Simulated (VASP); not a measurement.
# LuAs (Fm-3m) in VASP: a series of runs, part 2 of 3

VASP 6.6.1. The steps go on from the part before.

## Step 3: Single point, r2SCAN (cell and atoms relaxed tightly for response)

Contents of POSCAR:

```
LuAs
1.0
    0.0000000000      2.8377349468      2.8377349468
    2.8377349468      0.0000000000      2.8377349468
    2.8377349468      2.8377349468      0.0000000000
Lu As
1 1
Direct
    0.5000000000      0.5000000000      0.5000000000
    0.0000000000      0.0000000000      0.0000000000
```

Contents of INCAR.step1:

```
SYSTEM = LuAs
ALGO = Normal
EDIFF = 1E-4
ENCUT = 520
GGA = PE
ISMEAR = -1
LASPH = .TRUE.
LCHARG = .FALSE.
LREAL = .FALSE.
LWAVE = .TRUE.
NBANDS = 22
NELM = 100
PREC = Accurate
SIGMA = 0.15
```

Contents of INCAR.step2:

```
SYSTEM = LuAs
ALGO = Normal
EDIFF = 1E-6
ENCUT = 520
ISIF = 2
ISMEAR = -1
ISTART = 1
LASPH = .TRUE.
LCHARG = .TRUE.
LELF = .TRUE.
LMIXTAU = .TRUE.
LREAL = .FALSE.
LVHAR = .TRUE.
LWAVE = .FALSE.
METAGGA = R2SCAN
NBANDS = 22
NELM = 100
PREC = Accurate
SIGMA = 0.15
```

Contents of KPOINTS:

```
k-points
0
G
  12 12 12
  0 0 0
```

Potentials or basis: VASP PAW PBE potentials, release 64 (Lu, As).

On the command line:

```console
$ cat potpaw_PBE.64/Lu/POTCAR potpaw_PBE.64/As/POTCAR > POTCAR
$ cp INCAR.step1 INCAR
$ mpirun -np 1 vasp_std > vasp.out
$ cp INCAR.step2 INCAR
$ mpirun -np 1 vasp_std > vasp.out
```

OUTCAR:

```text
SYSTEM = LuAs
   EDIFF = 1E-6
   ENCUT = 520
   ISIF = 2
   ISMEAR = -1
   ISTART = 1
   LASPH = .TRUE.
   LREAL = .FALSE.
   METAGGA = R2SCAN
   NELM = 100
   PREC = Accurate

 ion  position               nearest neighbor table
   1  0.500  0.500  0.500-   2 2.84   2 2.84   2 2.84   2 2.84   2 2.84   2 2.84
   2  0.000  0.000  0.000-   1 2.84   1 2.84   1 2.84   1 2.84   1 2.84   1 2.84

  LATTYP: Found a face centered cubic cell.
 ALAT       =     5.6754698936

  Lattice vectors:

 A1 = (   0.0000000000,   2.8377349468,   2.8377349468)
 A2 = (   2.8377349468,   0.0000000000,   2.8377349468)
 A3 = (   2.8377349468,   2.8377349468,   0.0000000000)

Analysis of symmetry for initial positions (statically):
=====================================================================
 Subroutine PRICEL returns:
 Original cell was already a primitive cell.

 Routine SETGRP: Setting up the symmetry group for a
 face centered cubic supercell.

 Subroutine GETGRP returns: Found 48 space group operations
 (whereof 48 operations were pure point group operations)
 out of a pool of 48 trial point group operations.

The static configuration has the point symmetry O_h .

Analysis of symmetry for dynamics (positions and initial velocities):
=====================================================================
 Subroutine PRICEL returns:
 Original cell was already a primitive cell.

 Routine SETGRP: Setting up the symmetry group for a
 face centered cubic supercell.

 Subroutine GETGRP returns: Found 48 space group operations
 (whereof 48 operations were pure point group operations)
 out of a pool of 48 trial point group operations.

The dynamic configuration has the point symmetry O_h .

 Subroutine INISYM returns: Found 48 space group operations
 (whereof 48 operations are pure point group operations),
 and found     1 'primitive' translations

----------------------------------------------------------------------------------------

                                     Primitive cell

  volume of cell :      45.7031

  direct lattice vectors                    reciprocal lattice vectors
     0.000000000  2.837734947  2.837734947    -0.176196865  0.176196865  0.176196865
     2.837734947  0.000000000  2.837734947     0.176196865 -0.176196865  0.176196865
     2.837734947  2.837734947  0.000000000     0.176196865  0.176196865 -0.176196865

  length of vectors
     4.013163248  4.013163248  4.013163248     0.305181922  0.305181922  0.305181922

  position of ions in fractional coordinates (direct lattice)
     0.500000000  0.500000000  0.500000000
     0.000000000  0.000000000  0.000000000

  ion indices of the primitive-cell ions
   primitive index   ion index
                 1           1
                 2           2

----------------------------------------------------------------------------------------

 KPOINTS: k-points

Automatic generation of k-mesh.
 Grid dimensions read from file:
 generate k-points for:   12   12   12

 Generating k-lattice:

  Cartesian coordinates                     Fractional coordinates (reciprocal lattice)
    -0.014683072  0.014683072  0.014683072     0.083333333  0.000000000  0.000000000
     0.014683072 -0.014683072  0.014683072     0.000000000  0.083333333  0.000000000
     0.014683072  0.014683072 -0.014683072     0.000000000  0.000000000  0.083333333

  Length of vectors
     0.025431827  0.025431827  0.025431827

  Shift w.r.t. Gamma in fractional coordinates (k-lattice)
     0.000000000  0.000000000  0.000000000

 Subroutine IBZKPT returns following result:
 ===========================================

 Found     72 irreducible k-points:

 Following reciprocal coordinates:
            Coordinates               Weight
  0.000000  0.000000  0.000000      1.000000
  0.083333  0.000000  0.000000      8.000000
  0.166667  0.000000  0.000000      8.000000
  0.250000  0.000000  0.000000      8.000000
  0.333333  0.000000  0.000000      8.000000
  0.416667  0.000000  0.000000      8.000000
[... 16 lines left out ...]
  0.500000  0.166667  0.000000     24.000000
 -0.416667  0.166667  0.000000     24.000000
 [... further k-points ...]
   k-points           NKPTS =     72   k-points in BZ     NKDIM =     72   number of bands    NBANDS=     22
   number of dos      NEDOS =    301   number of ions     NIONS =      2
   total plane-waves  NPLWV =  27000
   dimension x,y,z NGX =    30 NGY =   30 NGZ =   30
   dimension x,y,z NGXF=    60 NGYF=   60 NGZF=   60
   ions per type =               1   1
   NGX,Y,Z   is equivalent  to a cutoff of  12.43, 12.43, 12.43 a.u.
   NGXF,Y,Z  is equivalent  to a cutoff of  24.86, 24.86, 24.86 a.u.
 SYSTEM =  LuAs
   PREC   = accura    normal or accurate (medium, high low for compatibility)
   ISTART =      1    job   : 0-new  1-cont  2-samecut
   ICHARG =      0    charge: 1-file 2-atom 10-const
   ISPIN  =      1    spin polarized calculation?
   LNONCOLLINEAR =      F non collinear calculations
   LSORBIT =      F    spin-orbit coupling
   LASPH  =      T    aspherical Exc in radial PAW
   ENCUT  =  520.0 eV  38.22 Ry    6.18 a.u.   7.46  7.46  7.46*2*pi/ulx,y,z
   NELM   =    100;   NELMIN=  2; NELMDL=  0     # of ELM steps
   EDIFF  = 0.1E-05   stopping-criterion for ELM
   LREAL  =      F    real-space projection
   EDIFFG = 0.1E-04   stopping-criterion for IOM
   NSW    =      0    number of steps for IOM
   IBRION =     -1    ionic relax: 0-MD 1-quasi-New 2-CG
   NFREE  =      0    steps in history (QN), initial steepest desc. (CG)
   ISIF   =      2    stress and relaxation
   ISYM   =      2    0-nonsym 1-usesym 2-fastsym
   POTIM  = 0.5000    time-step for ionic-motion
   TEBEG  =    0.0;   TEEND  =   0.0 temperature during run
   PSTRESS=    0.0 pullay stress
   NELECT =      30.0000    total number of electrons
   NUPDOWN=      -1.0000    fix difference up-down
   EMIN   =  10.00;   EMAX   =-10.00  energy-range for DOS
   EFERMI =   0.00;   METHOD = LEGACY
   ISMEAR =    -1;   SIGMA  =   0.15  broadening in eV -4-tet -1-fermi 0-gaus
   EFERMI_NEDOS =   21; number of points for ismear=-14 and -15
   IALGO  =     38    algorithm
   IMIX   =      4    mixing-type and parameters
     AMIX     =   0.40;   BMIX     =  1.00
     AMIX_MAG =   1.60;   BMIX_MAG =  1.00
  volume/ion in A,a.u.               =      22.85       154.21
  Fermi-wavevector in a.u.,A,eV,Ry     =   1.422766  2.688638 27.541764  2.024263
  Thomas-Fermi vector in A             =   2.543435
   LORBIT       =      0    0 simple, 1 ext, 2 COOP (PROOUT), +10 PAW based schemes
   METAGGA = R2SCAN    functional components
   LHFCALC =     F    Hartree Fock is set to
   AEXX    =    0.0000 exact exchange contribution
   IVDW    =     0    specifies the selected vdW correction
   LEPSILON=     F    determine dielectric tensor
   LRPA    =     F    only Hartree local field effects (RPA)
 non-spin polarized calculation
  energy-cutoff  :      520.00
  volume of cell :       45.70
 maximum number of plane-waves:      1248
 NGX is ok and might be reduce to    30
   NGX = 15   NGY = 15   NGZ = 15

 number of electron      30.0000006 magnetization

 Free energy of the ion-electron system (eV)
  ---------------------------------------------------
  ext. energy  EPLUGINS =         0.00000000
  ---------------------------------------------------
  free energy    TOTEN  =       -56.17384184 eV

  energy without entropy =      -56.15997751  energy(sigma->0) =      -56.16690967

 E-fermi :   3.7194     XC(G=0): -11.4422

 val. band max:        3.7155920208   @ k =   0.0833   0.0000   0.0000
 cond. band min:       3.7490294270   @ k =   0.3333   0.3333   0.0000
 fundamental gap:      0.0334374062
 Fermi energy:         3.7194457804

 k-point     1 :       0.0000    0.0000    0.0000
  band No.  band energies     occupation
      1     -54.1897      2.00000
      2     -24.1649      2.00000
      3     -24.1648      2.00000
      4     -24.1648      2.00000
      5      -8.4360      2.00000
      6      -1.4544      2.00000
[... 14 lines left out ...]
     21       7.7962      0.00000
     22      12.4380      0.00000

 k-point     2 :       0.0833    0.0000    0.0000
  band No.  band energies     occupation
      1     -54.1894      2.00000
      2     -24.1743      2.00000
      3     -24.1656      2.00000
      4     -24.1655      2.00000
      5      -8.3464      2.00000
      6      -1.4565      2.00000
[... 14 lines left out ...]
     21       8.3784      0.00000
     22      12.7364      0.00000
[... 523 lines left out ...]
     21      11.2061      0.00000
     22      12.9567      0.00000

 k-point    24 :      -0.4167    0.1667    0.0000
  band No.  band energies     occupation
      1     -54.1854      2.00000
      2     -24.2884      2.00000
      3     -24.2001      2.00000
      4     -24.1809      2.00000
      5      -6.7237      2.00000
      6      -1.4436      2.00000
[... 14 lines left out ...]
     21      11.1408      0.00000
     22      13.4673      0.00000

 [... further k-points ...]
[... 5 lines left out ...]
  --------------------------------------------------------------------------------------
  -------------------------------------------------------------------------------------
  Total        0.1330745      0.1330745      0.1330745      0.0000000      0.0000000     -0.0000000
  in kB        4.6650883      4.6650883      4.6650883      0.0000000      0.0000000     -0.0000000
  external PRESSURE =       4.6650883 kB  Pullay stress =       0.0000000 kB

 VOLUME and BASIS-vectors are now :
 -----------------------------------------------------------------------------
  energy-cutoff  :      520.00
  volume of cell :       45.70
      direct lattice vectors                 reciprocal lattice vectors
     0.000000000  2.837734947  2.837734947    -0.176196865  0.176196865  0.176196865
     2.837734947  0.000000000  2.837734947     0.176196865 -0.176196865  0.176196865
     2.837734947  2.837734947  0.000000000     0.176196865  0.176196865 -0.176196865

 POSITION                                       TOTAL-FORCE (eV/Angst)
 -----------------------------------------------------------------------------------
      2.83773      2.83773      2.83773         0.000000      0.000000      0.000000
      0.00000      0.00000      0.00000        -0.000000     -0.000000     -0.000000
 -----------------------------------------------------------------------------------
    total drift:                                0.000000     -0.000000      0.000000

  FREE ENERGIE OF THE ION-ELECTRON SYSTEM (eV)
  ---------------------------------------------------
  free  energy   TOTEN  =       -56.1738418397 eV

  energy  without entropy=      -56.1599775088  energy(sigma->0) =      -56.16690967
```

It took 2.3 min on 1 thread of Intel Xeon 6975P-C (Granite Rapids), shared host; peak memory 0.23 GiB.

Results:

* Free energy: -56.1738 eV
* Pressure: 0.5 GPa
* Band gap on the k mesh: none (metal or under the smearing width)

Caveat: the PAW data sets were made with another functional, which shifts forces and pressure a little. Spin-orbit coupling is left out, which matters for the levels of Lu.

(Part 2 of 3 ends here.)
